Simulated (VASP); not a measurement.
# Ba2Cd (I4/mmm) in VASP: electric field gradients with PBEsol

Aim: the electric field gradients of Ba2Cd with PBEsol.

Everything below comes from runs of VASP 6.6.1. Logs are shortened: lines on timing, memory, paths and dates and some standing lists are left out, and cuts for length are marked.

### Step 1. The cell of the first run

The structure is tetragonal, space group I4/mmm (No. 139). The conventional cell has a = 4.258 Å, b = 4.258 Å, c = 15.149 Å, α = 90.00°, β = 90.00°, γ = 90.00°. Within 4.8 Å of Ba (site symmetry 4mm) lie 4 Cd at 3.60 Å and 9 Ba at 3.94 to 4.72 Å. Within 4.7 Å of Cd (site symmetry 4/mmm) lie 8 Ba at 3.60 Å and 4 Cd at 4.26 Å.

### Step 2. Electric field gradients, PBEsol (45.77 Å³/atom)

File INCAR:

```
ALGO = Normal
EDIFF = 1E-8
ENCUT = 520
GGA = PS
ISIF = 2
ISMEAR = -1
LASPH = T
LCHARG = F
LEFG = T
LREAL = F
LWAVE = F
NBANDS = 23
NELM = 60
PREC = Accurate
SIGMA = 0.05
```

File KPOINTS:

```
k-points
0
Gamma
  14 14 14
```

File POSCAR:

```
Ba2Cd
1.0
   -2.1288561339      2.1288561339      7.5745817499
    2.1288561339     -2.1288561339      7.5745817499
    2.1288561339      2.1288561339     -7.5745817499
Ba Cd
2 1
Direct
    0.3700000000      0.3700000000      0.0000000000
    0.6300000000      0.6300000000      0.0000000000
    0.0000000000      0.0000000000      0.0000000000
```

Potentials or basis: VASP PAW PBE potentials, release 64 (Ba_sv, Cd).

The run is started by

```console
$ cat potpaw_PBE.64/Ba_sv/POTCAR potpaw_PBE.64/Cd/POTCAR > POTCAR
$ mpirun -np 1 vasp_std > vasp.out
```

OUTCAR:

```text
EDIFF = 1E-8
   ENCUT = 520
   GGA = PS
   ISIF = 2
   ISMEAR = -1
   LASPH = T
   LREAL = F
   NELM = 60
   PREC = Accurate

 ion  position               nearest neighbor table
   1  0.370  0.370  0.000-   3 3.60   3 3.60   3 3.60   3 3.60   2 3.94   2 4.72   2 4.72   2 4.72
                             2 4.72
   2  0.630  0.630  0.000-   3 3.60   3 3.60   3 3.60   3 3.60   1 3.94   1 4.72   1 4.72   1 4.72
                             1 4.72
   3  0.000  0.000  0.000-   2 3.60   1 3.60   2 3.60   1 3.60   2 3.60   1 3.60   1 3.60   2 3.60

  LATTYP: Found a body centered tetragonal cell.
 ALAT       =     4.2577122678
 C/A-ratio  =     3.5580524345

  Lattice vectors:

 A1 = (  -2.1288561339,   2.1288561339,   7.5745817499)
 A2 = (   2.1288561339,  -2.1288561339,   7.5745817499)
 A3 = (   2.1288561339,   2.1288561339,  -7.5745817499)

Analysis of symmetry for initial positions (statically):
=====================================================================
 Subroutine PRICEL returns:
 Original cell was already a primitive cell.

 Routine SETGRP: Setting up the symmetry group for a
 body centered tetragonal supercell.

 Subroutine GETGRP returns: Found 16 space group operations
 (whereof 16 operations were pure point group operations)
 out of a pool of 16 trial point group operations.

The static configuration has the point symmetry D_4h.

Analysis of symmetry for dynamics (positions and initial velocities):
=====================================================================
 Subroutine PRICEL returns:
 Original cell was already a primitive cell.

 Routine SETGRP: Setting up the symmetry group for a
 body centered tetragonal supercell.

 Subroutine GETGRP returns: Found 16 space group operations
 (whereof 16 operations were pure point group operations)
 out of a pool of 16 trial point group operations.

The dynamic configuration has the point symmetry D_4h.

 Subroutine INISYM returns: Found 16 space group operations
 (whereof 16 operations are pure point group operations),
 and found     1 'primitive' translations

----------------------------------------------------------------------------------------

                                     Primitive cell

  volume of cell :     137.3129

  direct lattice vectors                    reciprocal lattice vectors
    -2.128856134  2.128856134  7.574581750     0.000000000  0.234867914  0.066010245
     2.128856134 -2.128856134  7.574581750     0.234867914  0.000000000  0.066010245
     2.128856134  2.128856134 -7.574581750     0.234867914  0.234867914  0.000000000

  length of vectors
     8.150972062  8.150972062  8.150972062     0.243967805  0.243967805  0.332153390

  position of ions in fractional coordinates (direct lattice)
     0.370000000  0.370000000  0.000000000
     0.630000000  0.630000000  0.000000000
     0.000000000  0.000000000  0.000000000

  ion indices of the primitive-cell ions
   primitive index   ion index
                 1           1
                 2           2
                 3           3

----------------------------------------------------------------------------------------

 KPOINTS: k-points

Automatic generation of k-mesh.
 Grid dimensions read from file:
 generate k-points for:   14   14   14

 Generating k-lattice:

  Cartesian coordinates                     Fractional coordinates (reciprocal lattice)
     0.000000000  0.016776280  0.004715018     0.071428571 -0.000000000  0.000000000
     0.016776280  0.000000000  0.004715018    -0.000000000  0.071428571  0.000000000
     0.016776280  0.016776280  0.000000000     0.000000000  0.000000000  0.071428571

  Length of vectors
     0.017426272  0.017426272  0.023725242

  Shift w.r.t. Gamma in fractional coordinates (k-lattice)
     0.000000000  0.000000000  0.000000000

 Subroutine IBZKPT returns following result:
 ===========================================

 Found    244 irreducible k-points:

 Following reciprocal coordinates:
            Coordinates               Weight
  0.000000  0.000000  0.000000      1.000000
  0.071429  0.000000 -0.000000      8.000000
  0.142857 -0.000000  0.000000      8.000000
  0.214286 -0.000000  0.000000      8.000000
  0.285714 -0.000000  0.000000      8.000000
  0.357143  0.000000 -0.000000      8.000000
[... 16 lines left out ...]
  0.214286  0.142857  0.000000     16.000000
  0.285714  0.142857  0.000000     16.000000
 [... further k-points ...]
   k-points           NKPTS =    244   k-points in BZ     NKDIM =    244   number of bands    NBANDS=     23
   number of dos      NEDOS =    301   number of ions     NIONS =      3
   total plane-waves  NPLWV = 262144
   dimension x,y,z NGX =    64 NGY =   64 NGZ =   64
   dimension x,y,z NGXF=   128 NGYF=  128 NGZF=  128
   ions per type =               2   1
   NGX,Y,Z   is equivalent  to a cutoff of  13.05, 13.05, 13.05 a.u.
   NGXF,Y,Z  is equivalent  to a cutoff of  26.11, 26.11, 26.11 a.u.
 SYSTEM =  unknown system
   PREC   = accura    normal or accurate (medium, high low for compatibility)
   ISTART =      0    job   : 0-new  1-cont  2-samecut
   ICHARG =      2    charge: 1-file 2-atom 10-const
   ISPIN  =      1    spin polarized calculation?
   LNONCOLLINEAR =      F non collinear calculations
   LSORBIT =      F    spin-orbit coupling
   LASPH  =      T    aspherical Exc in radial PAW
   ENCUT  =  520.0 eV  38.22 Ry    6.18 a.u.  15.16 15.16 15.16*2*pi/ulx,y,z
   NELM   =     60;   NELMIN=  2; NELMDL= -5     # of ELM steps
   EDIFF  = 0.1E-07   stopping-criterion for ELM
   LREAL  =      F    real-space projection
   EDIFFG = 0.1E-06   stopping-criterion for IOM
   NSW    =      0    number of steps for IOM
   IBRION =     -1    ionic relax: 0-MD 1-quasi-New 2-CG
   NFREE  =      0    steps in history (QN), initial steepest desc. (CG)
   ISIF   =      2    stress and relaxation
   ISYM   =      2    0-nonsym 1-usesym 2-fastsym
   POTIM  = 0.5000    time-step for ionic-motion
   TEBEG  =    0.0;   TEEND  =   0.0 temperature during run
   PSTRESS=    0.0 pullay stress
   NELECT =      32.0000    total number of electrons
   NUPDOWN=      -1.0000    fix difference up-down
   EMIN   =  10.00;   EMAX   =-10.00  energy-range for DOS
   EFERMI =   0.00;   METHOD = LEGACY
   ISMEAR =    -1;   SIGMA  =   0.05  broadening in eV -4-tet -1-fermi 0-gaus
   EFERMI_NEDOS =   21; number of points for ismear=-14 and -15
   IALGO  =     38    algorithm
   IMIX   =      4    mixing-type and parameters
     AMIX     =   0.40;   BMIX     =  1.00
     AMIX_MAG =   1.60;   BMIX_MAG =  1.00
  volume/ion in A,a.u.               =      45.77       308.88
  Fermi-wavevector in a.u.,A,eV,Ry     =   1.007444  1.903794 13.809153  1.014944
  Thomas-Fermi vector in A             =   2.140250
   LORBIT       =      0    0 simple, 1 ext, 2 COOP (PROOUT), +10 PAW based schemes
   GGA     = PS    functional components
   LHFCALC =     F    Hartree Fock is set to
   AEXX    =    0.0000 exact exchange contribution
   IVDW    =     0    specifies the selected vdW correction
   LEPSILON=     F    determine dielectric tensor
   LRPA    =     F    only Hartree local field effects (RPA)
 non-spin polarized calculation
  energy-cutoff  :      520.00
  volume of cell :      137.31
 maximum number of plane-waves:      3722
 NGX is ok and might be reduce to    64
   NGX = 31   NGY = 31   NGZ = 31

 number of electron      32.0000002 magnetization

 Free energy of the ion-electron system (eV)
  ---------------------------------------------------
  ext. energy  EPLUGINS =         0.00000000
  ---------------------------------------------------
  free energy    TOTEN  =        -6.16064892 eV

  energy without entropy =       -6.13344822  energy(sigma->0) =       -6.14704857

 E-fermi :   1.8266     XC(G=0):  -8.3119

 val. band max:        1.8219865779   @ k =  -0.2143   0.4286   0.0714
 cond. band min:       1.8271745346   @ k =   0.1429   0.1429   0.0714
 fundamental gap:      0.0051879567
 Fermi energy:         1.8266459659

 k-point     1 :       0.0000    0.0000    0.0000
  band No.  band energies     occupation
      1     -26.7838      2.00000
      2     -26.7384      2.00000
      3     -12.3008      2.00000
      4     -11.7665      2.00000
      5     -11.7665      2.00000
      6     -11.7654      2.00000
[... 613 lines left out ...]
     22       4.4729      0.00000
     23       4.8914      0.00000

 [... further k-points ...]

------------------------ aborting loop because EDIFF is reached ----------------------------------------

  FORCE on cell =-STRESS in cart. coord.  units (eV):
  Direction    XX          YY          ZZ          XY          YZ          ZX
  --------------------------------------------------------------------------------------
  -------------------------------------------------------------------------------------
  Total       -0.4513783     -0.4513783     -0.3939934      0.0000000     -0.0000000      0.0000000
  in kB       -5.2667173     -5.2667173     -4.5971451      0.0000000     -0.0000000      0.0000000
  external PRESSURE =      -5.0435266 kB  Pullay stress =       0.0000000 kB

 VOLUME and BASIS-vectors are now :
 -----------------------------------------------------------------------------
  energy-cutoff  :      520.00
  volume of cell :      137.31
      direct lattice vectors                 reciprocal lattice vectors
    -2.128856134  2.128856134  7.574581750     0.000000000  0.234867914  0.066010245
     2.128856134 -2.128856134  7.574581750     0.234867914  0.000000000  0.066010245
     2.128856134  2.128856134 -7.574581750     0.234867914  0.234867914  0.000000000

 POSITION                                       TOTAL-FORCE (eV/Angst)
 -----------------------------------------------------------------------------------
      0.00000      0.00000      5.60519         0.000000      0.000000     -0.040096
      0.00000      0.00000      9.54397        -0.000000     -0.000000      0.040096
      0.00000      0.00000      0.00000         0.000000      0.000000     -0.000000
 -----------------------------------------------------------------------------------
    total drift:                               -0.000000      0.000000     -0.000000

  FREE ENERGIE OF THE ION-ELECTRON SYSTEM (eV)
  ---------------------------------------------------
  free  energy   TOTEN  =        -6.1606489202 eV

  energy  without entropy=       -6.1334482157  energy(sigma->0) =       -6.14704857

 Electric field gradients (V/A^2)
---------------------------------------------------------------------
 ion       V_xx      V_yy      V_zz      V_xy      V_xz      V_yz
---------------------------------------------------------------------
   1      -7.014    -7.014    14.028    -0.000     0.000     0.000
   2      -7.014    -7.014    14.028    -0.000     0.000     0.000
   3      -8.351    -8.351    16.702    -0.002    -0.001    -0.001
---------------------------------------------------------------------

 Electric field gradients after diagonalization (V/A^2)
 (convention: |V_zz| > |V_xx| > |V_yy|)
----------------------------------------------------------------------
 ion       V_xx      V_yy      V_zz     asymmetry (V_yy - V_xx)/ V_zz
----------------------------------------------------------------------
   1      -7.014    -7.014    14.028       0.000
   2      -7.014    -7.014    14.028       0.000
   3      -8.352    -8.349    16.702       0.000
----------------------------------------------------------------------

           NMR quadrupolar parameters

 Cq : quadrupolar parameter    Cq=e*Q*V_zz/h
 eta: asymmetry parameters     (V_yy - V_xx)/ V_zz
 Q  : nuclear electric quadrupole moment in mb (millibarn)
----------------------------------------------------------------------
 ion       Cq(MHz)       eta       Q (mb)
----------------------------------------------------------------------
   1       0.034       0.000       1.000
   2       0.034       0.000       1.000
   3       0.040       0.000       1.000
----------------------------------------------------------------------
```

It took 26 min on 1 thread of Intel Xeon Platinum 8488C (Sapphire Rapids), shared host; peak memory 1.1 GiB.

Results:

| Property | Result |
| --- | --- |
| Free energy | -6.1606 eV |
| Pressure | -0.5 GPa |
| Largest force | 0.040 eV/Å |
| Band gap on the k mesh | zero (bands 16 and 17 overlap by 1.17 eV) |
| Largest electric field gradient by atom | Ba +14.0; Cd +16.7 V/Å² |

Forces on the atoms (eV/Å):
```
Ba   0.000  0.000 -0.040
Ba   0.000  0.000  0.040
Cd   0.000  0.000  0.000
```

Levels at points of the mesh, in eV from the Fermi level:
```csv
k point,band 13,band 14,band 15,band 16,band 17,band 18,band 19,band 20
"(0.00, 0.00, 0.00)",-8.42,-4.58,-1.35,-0.31,0.60,0.82,1.27,2.05
"(0.50, 0.00, 0.00)",-8.35,-3.26,-1.41,-0.06,0.60,1.23,1.24,1.44
"(0.50, 0.50, 0.00)",-8.31,-2.93,-0.87,-0.75,-0.53,0.93,1.09,1.79
"(0.50, 0.50, 0.50)",-8.42,-4.32,-2.17,0.36,0.36,1.17,1.39,1.66
```

Electric field gradients, principal values (V/Å²):
```tsv
atom	least	middle	greatest (by size)
1 Ba	-7.014	-7.014	14.028
2 Ba	-7.014	-7.014	14.028
3 Cd	-8.349	-8.352	16.702
```

Caveat: without QUAD_EFG the Cq values of the log hold for a quadrupole moment of 1 mb, not for the nuclei; the PAW data sets were made with another functional, which shifts forces and pressure a little; spin-orbit coupling is left out, which moves the levels of the heavy elements.
